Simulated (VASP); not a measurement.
# BaTe (Fm-3m) in VASP: a series of runs

The runs below take BaTe through single point, relaxation of cell and atoms, with PBE.

Everything below comes from runs of VASP 6.6.1. Logs are shortened: lines on timing, memory, paths and dates and some standing lists are left out, and cuts for length are marked.

**1. The cell of the first run**

The structure is cubic, space group Fm-3m (No. 225). Conventional cell: a = 7.062 Å, b = 7.062 Å, c = 7.062 Å, α = 90.00°, β = 90.00°, γ = 90.00°. Ba (site symmetry m-3m) has 6 Te at 3.53 Å within 4.6 Å. Te (site symmetry m-3m) has 6 Ba at 3.53 Å within 4.6 Å.

**2. Single point, PBE**

File INCAR:

```
SYSTEM = BaTe
ALGO     = Normal         ! electronic algorithm
EDIFF    = 1E-6           ! SCF threshold, eV
ENCUT    = 520            ! plane-wave cutoff, eV
GGA      = PE             ! functional
ISIF     = 2              ! what is computed and relaxed
ISMEAR   = 0              ! smearing method
LASPH    = .TRUE.         ! aspherical terms in the spheres
LCHARG   = .FALSE.        ! write CHGCAR
LREAL    = .FALSE.        ! projectors in reciprocal space
LWAVE    = .FALSE.        ! write WAVECAR
NBANDS   = 15             ! bands
NELM     = 60             ! most SCF steps
PREC     = Accurate       ! precision mode
SIGMA    = 0.02           ! smearing width, eV
```

File KPOINTS:

```
k-points
0
G
  8 8 8
  0 0 0
```

File POSCAR:

```
BaTe
1.0
    0.0000000000      3.5310258575      3.5310258575
    3.5310258575      0.0000000000      3.5310258575
    3.5310258575      3.5310258575      0.0000000000
Ba Te
1 1
Direct
    0.0000000000      0.0000000000      0.0000000000
    0.5000000000      0.5000000000      0.5000000000
```

Potentials or basis: VASP PAW PBE potentials, release 64 (Ba_sv, Te).

On the command line:

```bash
$ cat potpaw_PBE.64/Ba_sv/POTCAR potpaw_PBE.64/Te/POTCAR > POTCAR
$ mpirun -np 1 vasp_std > vasp.out
```

OUTCAR:

```text
SYSTEM = BaTe
   EDIFF = 1E-6
   ENCUT = 520
   GGA = PE
   ISIF = 2
   ISMEAR = 0
   LASPH = .TRUE.
   LREAL = .FALSE.
   NELM = 60
   PREC = Accurate

 ion  position               nearest neighbor table
   1  0.000  0.000  0.000-   2 3.53   2 3.53   2 3.53   2 3.53   2 3.53   2 3.53
   2  0.500  0.500  0.500-   1 3.53   1 3.53   1 3.53   1 3.53   1 3.53   1 3.53

  LATTYP: Found a face centered cubic cell.
 ALAT       =     7.0620517150

  Lattice vectors:

 A1 = (   0.0000000000,   3.5310258575,   3.5310258575)
 A2 = (   3.5310258575,   0.0000000000,   3.5310258575)
 A3 = (   3.5310258575,   3.5310258575,   0.0000000000)

Analysis of symmetry for initial positions (statically):
=====================================================================
 Subroutine PRICEL returns:
 Original cell was already a primitive cell.

 Routine SETGRP: Setting up the symmetry group for a
 face centered cubic supercell.

 Subroutine GETGRP returns: Found 48 space group operations
 (whereof 48 operations were pure point group operations)
 out of a pool of 48 trial point group operations.

The static configuration has the point symmetry O_h .

Analysis of symmetry for dynamics (positions and initial velocities):
=====================================================================
 Subroutine PRICEL returns:
 Original cell was already a primitive cell.

 Routine SETGRP: Setting up the symmetry group for a
 face centered cubic supercell.

 Subroutine GETGRP returns: Found 48 space group operations
 (whereof 48 operations were pure point group operations)
 out of a pool of 48 trial point group operations.

The dynamic configuration has the point symmetry O_h .

 Subroutine INISYM returns: Found 48 space group operations
 (whereof 48 operations are pure point group operations),
 and found     1 'primitive' translations

----------------------------------------------------------------------------------------

                                     Primitive cell

  volume of cell :      88.0507

  direct lattice vectors                    reciprocal lattice vectors
     0.000000000  3.531025857  3.531025857    -0.141601908  0.141601908  0.141601908
     3.531025857  0.000000000  3.531025857     0.141601908 -0.141601908  0.141601908
     3.531025857  3.531025857  0.000000000     0.141601908  0.141601908 -0.141601908

  length of vectors
     4.993624657  4.993624657  4.993624657     0.245261700  0.245261700  0.245261700

  position of ions in fractional coordinates (direct lattice)
     0.000000000  0.000000000  0.000000000
     0.500000000  0.500000000  0.500000000

  ion indices of the primitive-cell ions
   primitive index   ion index
                 1           1
                 2           2

----------------------------------------------------------------------------------------

 KPOINTS: k-points

Automatic generation of k-mesh.
 Grid dimensions read from file:
 generate k-points for:    8    8    8

 Generating k-lattice:

  Cartesian coordinates                     Fractional coordinates (reciprocal lattice)
    -0.017700239  0.017700239  0.017700239     0.125000000  0.000000000  0.000000000
     0.017700239 -0.017700239  0.017700239     0.000000000  0.125000000  0.000000000
     0.017700239  0.017700239 -0.017700239     0.000000000  0.000000000  0.125000000

  Length of vectors
     0.030657712  0.030657712  0.030657712

  Shift w.r.t. Gamma in fractional coordinates (k-lattice)
     0.000000000  0.000000000  0.000000000

 Subroutine IBZKPT returns following result:
 ===========================================

 Found     29 irreducible k-points:

 Following reciprocal coordinates:
            Coordinates               Weight
  0.000000  0.000000  0.000000      1.000000
  0.125000  0.000000  0.000000      8.000000
  0.250000  0.000000  0.000000      8.000000
  0.375000  0.000000  0.000000      8.000000
  0.500000  0.000000  0.000000      4.000000
  0.125000  0.125000  0.000000      6.000000
[... 16 lines left out ...]
  0.500000  0.250000  0.125000     48.000000
 -0.375000  0.250000  0.125000     24.000000
 [... further k-points ...]
   k-points           NKPTS =     29   k-points in BZ     NKDIM =     29   number of bands    NBANDS=     15
   number of dos      NEDOS =    301   number of ions     NIONS =      2
   total plane-waves  NPLWV =  64000
   dimension x,y,z NGX =    40 NGY =   40 NGZ =   40
   dimension x,y,z NGXF=    80 NGYF=   80 NGZF=   80
   ions per type =               1   1
   NGX,Y,Z   is equivalent  to a cutoff of  13.32, 13.32, 13.32 a.u.
   NGXF,Y,Z  is equivalent  to a cutoff of  26.63, 26.63, 26.63 a.u.
 SYSTEM =  BaTe
   PREC   = accura    normal or accurate (medium, high low for compatibility)
   ISTART =      0    job   : 0-new  1-cont  2-samecut
   ICHARG =      2    charge: 1-file 2-atom 10-const
   ISPIN  =      1    spin polarized calculation?
   LNONCOLLINEAR =      F non collinear calculations
   LSORBIT =      F    spin-orbit coupling
   LASPH  =      T    aspherical Exc in radial PAW
   ENCUT  =  520.0 eV  38.22 Ry    6.18 a.u.   9.28  9.28  9.28*2*pi/ulx,y,z
   NELM   =     60;   NELMIN=  2; NELMDL= -5     # of ELM steps
   EDIFF  = 0.1E-05   stopping-criterion for ELM
   LREAL  =      F    real-space projection
   EDIFFG = 0.1E-04   stopping-criterion for IOM
   NSW    =      0    number of steps for IOM
   IBRION =     -1    ionic relax: 0-MD 1-quasi-New 2-CG
   NFREE  =      0    steps in history (QN), initial steepest desc. (CG)
   ISIF   =      2    stress and relaxation
   ISYM   =      2    0-nonsym 1-usesym 2-fastsym
   POTIM  = 0.5000    time-step for ionic-motion
   TEBEG  =    0.0;   TEEND  =   0.0 temperature during run
   PSTRESS=    0.0 pullay stress
   NELECT =      16.0000    total number of electrons
   NUPDOWN=      -1.0000    fix difference up-down
   EMIN   =  10.00;   EMAX   =-10.00  energy-range for DOS
   EFERMI =   0.00;   METHOD = LEGACY
   ISMEAR =     0;   SIGMA  =   0.02  broadening in eV -4-tet -1-fermi 0-gaus
   EFERMI_NEDOS =   21; number of points for ismear=-14 and -15
   IALGO  =     38    algorithm
   IMIX   =      4    mixing-type and parameters
     AMIX     =   0.40;   BMIX     =  1.00
     AMIX_MAG =   1.60;   BMIX_MAG =  1.00
  volume/ion in A,a.u.               =      44.03       297.10
  Fermi-wavevector in a.u.,A,eV,Ry     =   0.927265  1.752277 11.698570  0.859821
  Thomas-Fermi vector in A             =   2.053316
   LORBIT       =      0    0 simple, 1 ext, 2 COOP (PROOUT), +10 PAW based schemes
   GGA     = PE    functional components
   LHFCALC =     F    Hartree Fock is set to
   AEXX    =    0.0000 exact exchange contribution
   IVDW    =     0    specifies the selected vdW correction
   LEPSILON=     F    determine dielectric tensor
   LRPA    =     F    only Hartree local field effects (RPA)
 non-spin polarized calculation
 Gauss-broadening in eV      SIGMA  =   0.02
  energy-cutoff  :      520.00
  volume of cell :       88.05
 maximum number of plane-waves:      2421
 NGX is ok and might be reduce to    40
   NGX = 19   NGY = 19   NGZ = 19

 number of electron      16.0000000 magnetization

 Free energy of the ion-electron system (eV)
  ---------------------------------------------------
  ext. energy  EPLUGINS =         0.00000000
  ---------------------------------------------------
  free energy    TOTEN  =        -8.62846005 eV

  energy without entropy =       -8.62846005  energy(sigma->0) =       -8.62846005

 E-fermi :   2.2570     XC(G=0):  -8.1405

 val. band max:        2.1121951174   @ k =   0.0000   0.0000   0.0000
 cond. band min:       3.6879297277   @ k =   0.5000   0.5000   0.0000
 fundamental gap:      1.5757346104
 Fermi energy:         2.2569689235

 k-point     1 :       0.0000    0.0000    0.0000
  band No.  band energies     occupation
      1     -24.9770      2.00000
      2     -10.1221      2.00000
      3     -10.1221      2.00000
      4     -10.1221      2.00000
      5      -7.3714      2.00000
      6       2.1122      2.00000
      7       2.1122      2.00000
      8       2.1122      2.00000
      9       4.9210      0.00000
     10       5.0537      0.00000
     11       5.0537      0.00000
     12       5.0537      0.00000
     13       5.6428      0.00000
     14       5.6428      0.00000
     15       9.0959      0.00000

 k-point     2 :       0.1250    0.0000    0.0000
  band No.  band energies     occupation
      1     -24.9753      2.00000
      2     -10.1843      2.00000
      3     -10.1237      2.00000
      4     -10.1237      2.00000
      5      -7.2696      2.00000
      6       1.6119      2.00000
      7       1.8897      2.00000
      8       1.8897      2.00000
      9       5.0501      0.00000
     10       5.2432      0.00000
     11       5.2432      0.00000
     12       5.6018      0.00000
     13       6.0696      0.00000
     14       6.0696      0.00000
     15       9.5695      0.00000

 k-point     3 :       0.2500    0.0000    0.0000
  band No.  band energies     occupation
      1     -24.9713      2.00000
      2     -10.3209      2.00000
      3     -10.1276      2.00000
      4     -10.1276      2.00000
      5      -7.0327      2.00000
      6       0.7873      2.00000
      7       1.4738      2.00000
      8       1.4738      2.00000
      9       5.2246      0.00000
     10       5.7464      0.00000
     11       5.7464      0.00000
     12       6.8155      0.00000
     13       7.1155      0.00000
     14       7.1155      0.00000
     15      10.2844      0.00000
[... 343 lines left out ...]
 k-point    23 :       0.5000    0.2500    0.1250
  band No.  band energies     occupation
      1     -24.9651      2.00000
      2     -10.3859      2.00000
      3     -10.1912      2.00000
      4     -10.1488      2.00000
      5      -6.8908      2.00000
      6       0.3889      2.00000
      7       1.1361      2.00000
      8       1.3421      2.00000
      9       5.1957      0.00000
     10       6.5641      0.00000
     11       6.9060      0.00000
     12       7.0486      0.00000
     13       7.6789      0.00000
     14       9.2265      0.00000
     15       9.4425      0.00000

 k-point    24 :      -0.3750    0.2500    0.1250
  band No.  band energies     occupation
      1     -24.9638      2.00000
      2     -10.4086      2.00000
      3     -10.1937      2.00000
      4     -10.1572      2.00000
      5      -6.8508      2.00000
      6       0.3463      2.00000
      7       1.1117      2.00000
      8       1.1474      2.00000
      9       5.7900      0.00000
     10       6.0544      0.00000
     11       7.2505      0.00000
     12       7.4864      0.00000
     13       7.9625      0.00000
     14       8.8165      0.00000
     15       9.9894      0.00000

 [... further k-points ...]
[... 5 lines left out ...]
  --------------------------------------------------------------------------------------
  -------------------------------------------------------------------------------------
  Total        0.1827608      0.1827608      0.1827608     -0.0000000      0.0000000     -0.0000000
  in kB        3.3255303      3.3255303      3.3255303     -0.0000000      0.0000000     -0.0000000
  external PRESSURE =       3.3255303 kB  Pullay stress =       0.0000000 kB

 VOLUME and BASIS-vectors are now :
 -----------------------------------------------------------------------------
  energy-cutoff  :      520.00
  volume of cell :       88.05
      direct lattice vectors                 reciprocal lattice vectors
     0.000000000  3.531025857  3.531025857    -0.141601908  0.141601908  0.141601908
     3.531025857  0.000000000  3.531025857     0.141601908 -0.141601908  0.141601908
     3.531025857  3.531025857  0.000000000     0.141601908  0.141601908 -0.141601908

 POSITION                                       TOTAL-FORCE (eV/Angst)
 -----------------------------------------------------------------------------------
      0.00000      0.00000      0.00000         0.000000     -0.000000      0.000000
      3.53103      3.53103      3.53103        -0.000000      0.000000     -0.000000
 -----------------------------------------------------------------------------------
    total drift:                                0.000000     -0.000000     -0.000000

  FREE ENERGIE OF THE ION-ELECTRON SYSTEM (eV)
  ---------------------------------------------------
  free  energy   TOTEN  =        -8.6284600525 eV

  energy  without entropy=       -8.6284600525  energy(sigma->0) =       -8.62846005
```

Run time: 46 s. Hardware: 1 thread of Intel Xeon Platinum 8488C (Sapphire Rapids), shared host; peak memory 0.25 GiB.

Results:

| Property | Result |
| --- | --- |
| Free energy | -8.6285 eV |
| Pressure | 0.3 GPa |
| Band gap on the k mesh | 1.58 eV, indirect (least direct gap 1.96 eV) |

Caveat: spin-orbit coupling is left out, which moves the levels of the heavy elements. A k mesh can miss the band edges.

(Continued in part 2 of 2.)
